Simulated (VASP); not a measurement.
# Cs3Bi (Fm-3m) in VASP: G0W0 quasiparticle levels with r2SCAN

Aim: the G0W0 quasiparticle levels of Cs3Bi with r2SCAN.

All numbers are computed with VASP 6.6.1; they aren't measurements. Logs are shortened: lines on timing, memory, paths and dates and some standing lists are left out, and cuts for length are marked.

## (1) The cell of the first run

Symmetry: Fm-3m, No. 225, cubic system. The conventional cell has a = 9.361 Å, b = 9.361 Å, c = 9.361 Å, α = 90.00°, β = 90.00°, γ = 90.00°. Within 5.3 Å of Cs (site symmetry -43m) lie 10 Cs at 4.05 to 4.68 Å and 4 Bi at 4.05 Å. Cs (site symmetry m-3m) has 8 Cs at 4.05 Å and 6 Bi at 4.68 Å within 5.3 Å. Within 5.3 Å of Bi (site symmetry m-3m) lie 14 Cs at 4.05 to 4.68 Å.

## (2) G0W0 quasiparticle levels, r2SCAN

File POSCAR:

```
Cs3Bi
1.0
    0.0000000000      4.6804878944      4.6804878944
    4.6804878944      0.0000000000      4.6804878944
    4.6804878944      4.6804878944      0.0000000000
Cs Bi
3 1
Direct
    0.2500000000      0.2500000000      0.2500000000
    0.7500000000      0.7500000000      0.7500000000
    0.5000000000      0.5000000000      0.5000000000
    0.0000000000      0.0000000000      0.0000000000
```

File INCAR.step1:

```
SYSTEM = Cs3Bi
PREC = Accurate ; ENCUT = 500
EDIFF = 1E-8 ; ISMEAR = 0
SIGMA = 0.01 ; LREAL = .FALSE.
LASPH = .TRUE. ; NELM = 80
ALGO = Normal ; LWAVE = .TRUE.
LCHARG = .FALSE. ; METAGGA = R2SCAN
LMIXTAU = .TRUE.
```

File INCAR.step2:

```
SYSTEM = Cs3Bi
PREC = Accurate ; ENCUT = 500
EDIFF = 1E-8 ; ISMEAR = 0
SIGMA = 0.01 ; LREAL = .FALSE.
LASPH = .TRUE. ; NELM = 1
ALGO = Exact ; LWAVE = .TRUE.
LCHARG = .FALSE. ; METAGGA = R2SCAN
LMIXTAU = .TRUE. ; NBANDS = 793
LOPTICS = .TRUE. ; ISTART = 1
```

File INCAR.step3:

```
SYSTEM = Cs3Bi
PREC = Accurate ; ENCUT = 500
EDIFF = 1E-8 ; ISMEAR = 0
SIGMA = 0.01 ; LREAL = .FALSE.
LASPH = .TRUE. ; ALGO = EVGW0
LWAVE = .FALSE. ; LCHARG = .FALSE.
METAGGA = R2SCAN ; LMIXTAU = .TRUE.
NELMGW = 1 ; NBANDS = 793
ENCUTGW = 140.0 ; NOMEGA = 96
PRECFOCK = Fast ; ISTART = 1
NBANDSGW = 30 ; OMEGAMAX = 30
```

File KPOINTS:

```
regular mesh
0
G
  2 2 2
  0 0 0
```

Potentials or basis: VASP PAW PBE potentials, release 64 (Cs_sv_GW, Bi_d_GW).

Started as:

```sh
cat potpaw_PBE.64/Cs_sv_GW/POTCAR potpaw_PBE.64/Bi_d_GW/POTCAR > POTCAR
cp INCAR.step1 INCAR
mpirun -np 1 vasp_std > vasp.out
cp INCAR.step2 INCAR
mpirun -np 1 vasp_std > vasp.out
cp INCAR.step3 INCAR
mpirun -np 1 vasp_std > vasp.out
```

OUTCAR:

```text
SYSTEM = Cs3Bi
   PREC = Accurate
   ENCUT = 500
   EDIFF = 1E-8
   ISMEAR = 0
   LREAL = .FALSE.
   LASPH = .TRUE.
   METAGGA = R2SCAN
   NELMGW = 1
   ENCUTGW = 140.0
   PRECFOCK = Fast
   ISTART = 1

 ion  position               nearest neighbor table
   1  0.250  0.250  0.250-
   2  0.750  0.750  0.750-
   3  0.500  0.500  0.500-
   4  0.000  0.000  0.000-

  LATTYP: Found a face centered cubic cell.
 ALAT       =     9.3609757888

  Lattice vectors:

 A1 = (   0.0000000000,   4.6804878944,   4.6804878944)
 A2 = (   4.6804878944,   0.0000000000,   4.6804878944)
 A3 = (   4.6804878944,   4.6804878944,   0.0000000000)

Analysis of symmetry for initial positions (statically):
=====================================================================
 Subroutine PRICEL returns:
 Original cell was already a primitive cell.

 Routine SETGRP: Setting up the symmetry group for a
 face centered cubic supercell.

 Subroutine GETGRP returns: Found 48 space group operations
 (whereof 48 operations were pure point group operations)
 out of a pool of 48 trial point group operations.

The static configuration has the point symmetry O_h .

Analysis of symmetry for dynamics (positions and initial velocities):
=====================================================================
 Subroutine PRICEL returns:
 Original cell was already a primitive cell.

 Routine SETGRP: Setting up the symmetry group for a
 face centered cubic supercell.

 Subroutine GETGRP returns: Found 48 space group operations
 (whereof 48 operations were pure point group operations)
 out of a pool of 48 trial point group operations.

The dynamic configuration has the point symmetry O_h .

 Subroutine INISYM returns: Found 48 space group operations
 (whereof 48 operations are pure point group operations),
 and found     1 'primitive' translations

----------------------------------------------------------------------------------------

                                     Primitive cell

  volume of cell :     205.0706

  direct lattice vectors                    reciprocal lattice vectors
     0.000000000  4.680487894  4.680487894    -0.106826470  0.106826470  0.106826470
     4.680487894  0.000000000  4.680487894     0.106826470 -0.106826470  0.106826470
     4.680487894  4.680487894  0.000000000     0.106826470  0.106826470 -0.106826470

  length of vectors
     6.619209459  6.619209459  6.619209459     0.185028874  0.185028874  0.185028874

  position of ions in fractional coordinates (direct lattice)
     0.250000000  0.250000000  0.250000000
     0.750000000  0.750000000  0.750000000
     0.500000000  0.500000000  0.500000000
     0.000000000  0.000000000  0.000000000

  ion indices of the primitive-cell ions
   primitive index   ion index
                 1           1
                 2           2
                 3           3
                 4           4

----------------------------------------------------------------------------------------

 KPOINTS: regular mesh

Automatic generation of k-mesh.
 Grid dimensions read from file:
 generate k-points for:    2    2    2

 Generating k-lattice:

  Cartesian coordinates                     Fractional coordinates (reciprocal lattice)
    -0.053413235  0.053413235  0.053413235     0.500000000  0.000000000  0.000000000
     0.053413235 -0.053413235  0.053413235     0.000000000  0.500000000  0.000000000
     0.053413235  0.053413235 -0.053413235     0.000000000  0.000000000  0.500000000

  Length of vectors
     0.092514437  0.092514437  0.092514437

  Shift w.r.t. Gamma in fractional coordinates (k-lattice)
     0.000000000  0.000000000  0.000000000

 Subroutine IBZKPT returns following result:
 ===========================================

 Found      3 irreducible k-points:

 Following reciprocal coordinates:
            Coordinates               Weight
  0.000000  0.000000  0.000000      1.000000
  0.500000  0.000000  0.000000      4.000000
  0.500000  0.500000  0.000000      3.000000
   k-points           NKPTS =      3   k-points in BZ     NKDIM =      8   number of bands    NBANDS=    793
   number of dos      NEDOS =    301   number of ions     NIONS =      4
   total plane-waves  NPLWV = 110592
   dimension x,y,z NGX =    48 NGY =   48 NGZ =   48
   dimension x,y,z NGXF=    96 NGYF=   96 NGZF=   96
   ions per type =               3   1
   NGX,Y,Z   is equivalent  to a cutoff of  12.06, 12.06, 12.06 a.u.
   NGXF,Y,Z  is equivalent  to a cutoff of  24.11, 24.11, 24.11 a.u.
 SYSTEM =  Cs3Bi
   PREC   = accura    normal or accurate (medium, high low for compatibility)
   ISTART =      1    job   : 0-new  1-cont  2-samecut
   ICHARG =      0    charge: 1-file 2-atom 10-const
   ISPIN  =      1    spin polarized calculation?
   LNONCOLLINEAR =      F non collinear calculations
   LSORBIT =      F    spin-orbit coupling
   LASPH  =      T    aspherical Exc in radial PAW
   ENCUT  =  500.0 eV  36.75 Ry    6.06 a.u.  12.07 12.07 12.07*2*pi/ulx,y,z
   NELM   =     60;   NELMIN=  2; NELMDL=  0     # of ELM steps
   EDIFF  = 0.1E-07   stopping-criterion for ELM
   LREAL  =      F    real-space projection
   EDIFFG = 0.1E-06   stopping-criterion for IOM
   NSW    =      0    number of steps for IOM
   IBRION =     -1    ionic relax: 0-MD 1-quasi-New 2-CG
   NFREE  =      0    steps in history (QN), initial steepest desc. (CG)
   ISIF   =      0    stress and relaxation
   ISYM   =      3    0-nonsym 1-usesym 2-fastsym
   POTIM  = 0.5000    time-step for ionic-motion
   TEBEG  =    0.0;   TEEND  =   0.0 temperature during run
   PSTRESS=    0.0 pullay stress
   NELECT =      44.0000    total number of electrons
   NUPDOWN=      -1.0000    fix difference up-down
   EMIN   =  10.00;   EMAX   =-10.00  energy-range for DOS
   EFERMI =   0.00;   METHOD = LEGACY
   ISMEAR =     0;   SIGMA  =   0.01  broadening in eV -4-tet -1-fermi 0-gaus
   EFERMI_NEDOS =   21; number of points for ismear=-14 and -15
   IALGO  =     38    algorithm
   IMIX   =      4    mixing-type and parameters
     AMIX     =   0.40;   BMIX     =  1.00
     AMIX_MAG =   1.60;   BMIX_MAG =  1.00
  volume/ion in A,a.u.               =      51.27       345.97
  Fermi-wavevector in a.u.,A,eV,Ry     =   0.980072  1.852067 13.068952  0.960541
  Thomas-Fermi vector in A             =   2.110974
   LORBIT       =      0    0 simple, 1 ext, 2 COOP (PROOUT), +10 PAW based schemes
   METAGGA = R2SCAN    functional components
   LHFCALC =     T    Hartree Fock is set to
   PRECFOCK=fast      Normal, Fast or Accurate (Low or Medium for compatibility)
   ENCUT4O =  -1.0   cutoff for four orbital integrals eV
   NKREDX  =     1    reduce k-point grid by
   NKREDY  =     1    reduce k-point grid by
   NKREDZ  =     1    reduce k-point grid by
   AEXX    =    1.0000 exact exchange contribution
   HFSCREEN=    0.0000 screening length (either q_TF or 0.3 A-1)
   HFSCREENC=   0.0000 screening length for correlation (either q_TF or 0.3 A-1)
   ENCUTFOCK=  -1.0 apply spherical cutoff to Coloumb kernel
   IVDW    =     0    specifies the selected vdW correction
   LEPSILON=     F    determine dielectric tensor
   LRPA    =     F    only Hartree local field effects (RPA)
   LRPAFORCE           =     F    calculate RPA forces
   ENCUTGW             = 140.0    cutoff for response function in eV
   ENCUTGWSOFT         = 112.0    soft cutoff for Coulomb kernel in GW response function in eV
   ENCUTLF             =  -1.0    cutoff for local field effects
   NELMGW              =     1    number of iterations in solving QP/BSE equation
   NELMHF              =     1    number of iterations in the inner HF iteration
   NKREDLFX            =     1    NKREDLFY  =   1   NKREDLFZ  =   1
 non-spin polarized calculation
 Gauss-broadening in eV      SIGMA  =   0.01
  energy-cutoff  :      500.00
  volume of cell :      205.07
 maximum number of plane-waves:      5218
  NGX = 28; NGY = 28; NGZ = 28
   NGX = 25   NGY = 25   NGZ = 25
 maximum number of plane-waves:       778
 NGX is ok and might be reduce to    28

 QP shifts <psi_nk| G(iteration)W_0 |psi_nk>: iteration 1
 for sc-GW calculations column KS-energies equals QP-energies in previous step
 and V_xc(KS)=  KS-energies - (<T + V_ion + V_H > + <T+V_H+V_ion>^1  + <V_x>^1)

 k-point   1 :       0.0000    0.0000    0.0000
  band No.  KS-energies  QP-energies   sigma(KS)   V_xc(KS)     V^pw_x(r,r')   Z            occupation Imag(sigma)

      1    -151.3149    -159.9403     -29.7187     -16.2893     -38.0126       0.6423       2.0000       0.7036
      2     -21.6631     -21.6421     -14.9686     -15.0059     -22.7069       0.5640       2.0000       1.2614
      3     -20.6614     -20.7608     -15.1838     -15.0246     -22.7240       0.6251       2.0000       1.3120
      4     -20.6245     -20.7282     -15.2223     -15.0591     -22.7452       0.6356       2.0000       1.3133
      5     -18.4153     -19.8751     -21.3737     -19.0743     -27.0325       0.6349       2.0000       0.3628
      6     -18.4153     -19.8751     -21.3737     -19.0743     -27.0325       0.6349       2.0000       0.3628
[... 22 lines left out ...]
     29       8.0693       8.0777      -8.5381      -8.5498      -4.2088       0.7217       0.0000      -0.3369
     30       8.0693       8.0777      -8.5381      -8.5498      -4.2088       0.7217       0.0000      -0.3369

 k-point   2 :       0.5000    0.0000    0.0000
  band No.  KS-energies  QP-energies   sigma(KS)   V_xc(KS)     V^pw_x(r,r')   Z            occupation Imag(sigma)

      1    -151.3152    -159.9235     -29.7186     -16.2900     -38.0127       0.6410       2.0000       0.7037
      2     -21.6533     -21.6299     -14.9806     -15.0220     -22.7142       0.5644       2.0000       1.2493
      3     -20.6519     -20.7564     -15.1936     -15.0281     -22.7279       0.6313       2.0000       1.3200
      4     -20.6466     -20.7486     -15.1969     -15.0357     -22.7313       0.6324       2.0000       1.3163
      5     -18.4149     -19.8853     -21.3738     -19.0749     -27.0331       0.6396       2.0000       0.3632
      6     -18.4149     -19.8853     -21.3738     -19.0749     -27.0331       0.6396       2.0000       0.3632
[... 22 lines left out ...]
     29       6.5922       6.5759      -8.4836      -8.4609      -4.4836       0.7169       0.0000      -0.2227
     30       6.9093       6.9625      -7.5431      -7.6168      -3.5479       0.7227       0.0000      -0.2047

 k-point   3 :       0.5000    0.5000    0.0000
  band No.  KS-energies  QP-energies   sigma(KS)   V_xc(KS)     V^pw_x(r,r')   Z            occupation Imag(sigma)

      1    -151.3152    -159.8606     -29.7186     -16.2901     -38.0127       0.6364       2.0000       0.7037
      2     -21.6500     -21.6255     -14.9840     -15.0273     -22.7163       0.5663       2.0000       1.2454
      3     -20.6601     -20.7639     -15.1828     -15.0177     -22.7213       0.6284       2.0000       1.3214
      4     -20.6424     -20.7453     -15.2019     -15.0399     -22.7347       0.6347       2.0000       1.3196
      5     -18.4147     -19.8917     -21.3743     -19.0751     -27.0331       0.6424       2.0000       0.3627
      6     -18.4147     -19.8917     -21.3743     -19.0751     -27.0331       0.6424       2.0000       0.3627
[... 22 lines left out ...]
     29       5.9455       6.0020      -7.1979      -7.2761      -3.4422       0.7219       0.0000      -0.1652
     30       7.5477       7.5291      -7.8116      -7.7856      -3.4618       0.7149       0.0000      -0.2984
```

Wall time 36 min (1 thread of Intel Xeon 8259CL, shared host); peak memory 3.3 GiB.

What came out:

- Quasiparticle gap: 1.04 eV
- Least direct quasiparticle gap: 1.43 eV
- Band gap of the starting levels on the mesh: 0.74 eV
- Least direct gap of the starting levels on the mesh: 1.13 eV

Caveat: the k points lie up to 0.58 Å⁻¹ apart; bands, screening cutoff and mesh are small and nothing is extrapolated, so the quasiparticle values aren't converged; spin-orbit coupling is left out, which moves the levels of the heavy elements.
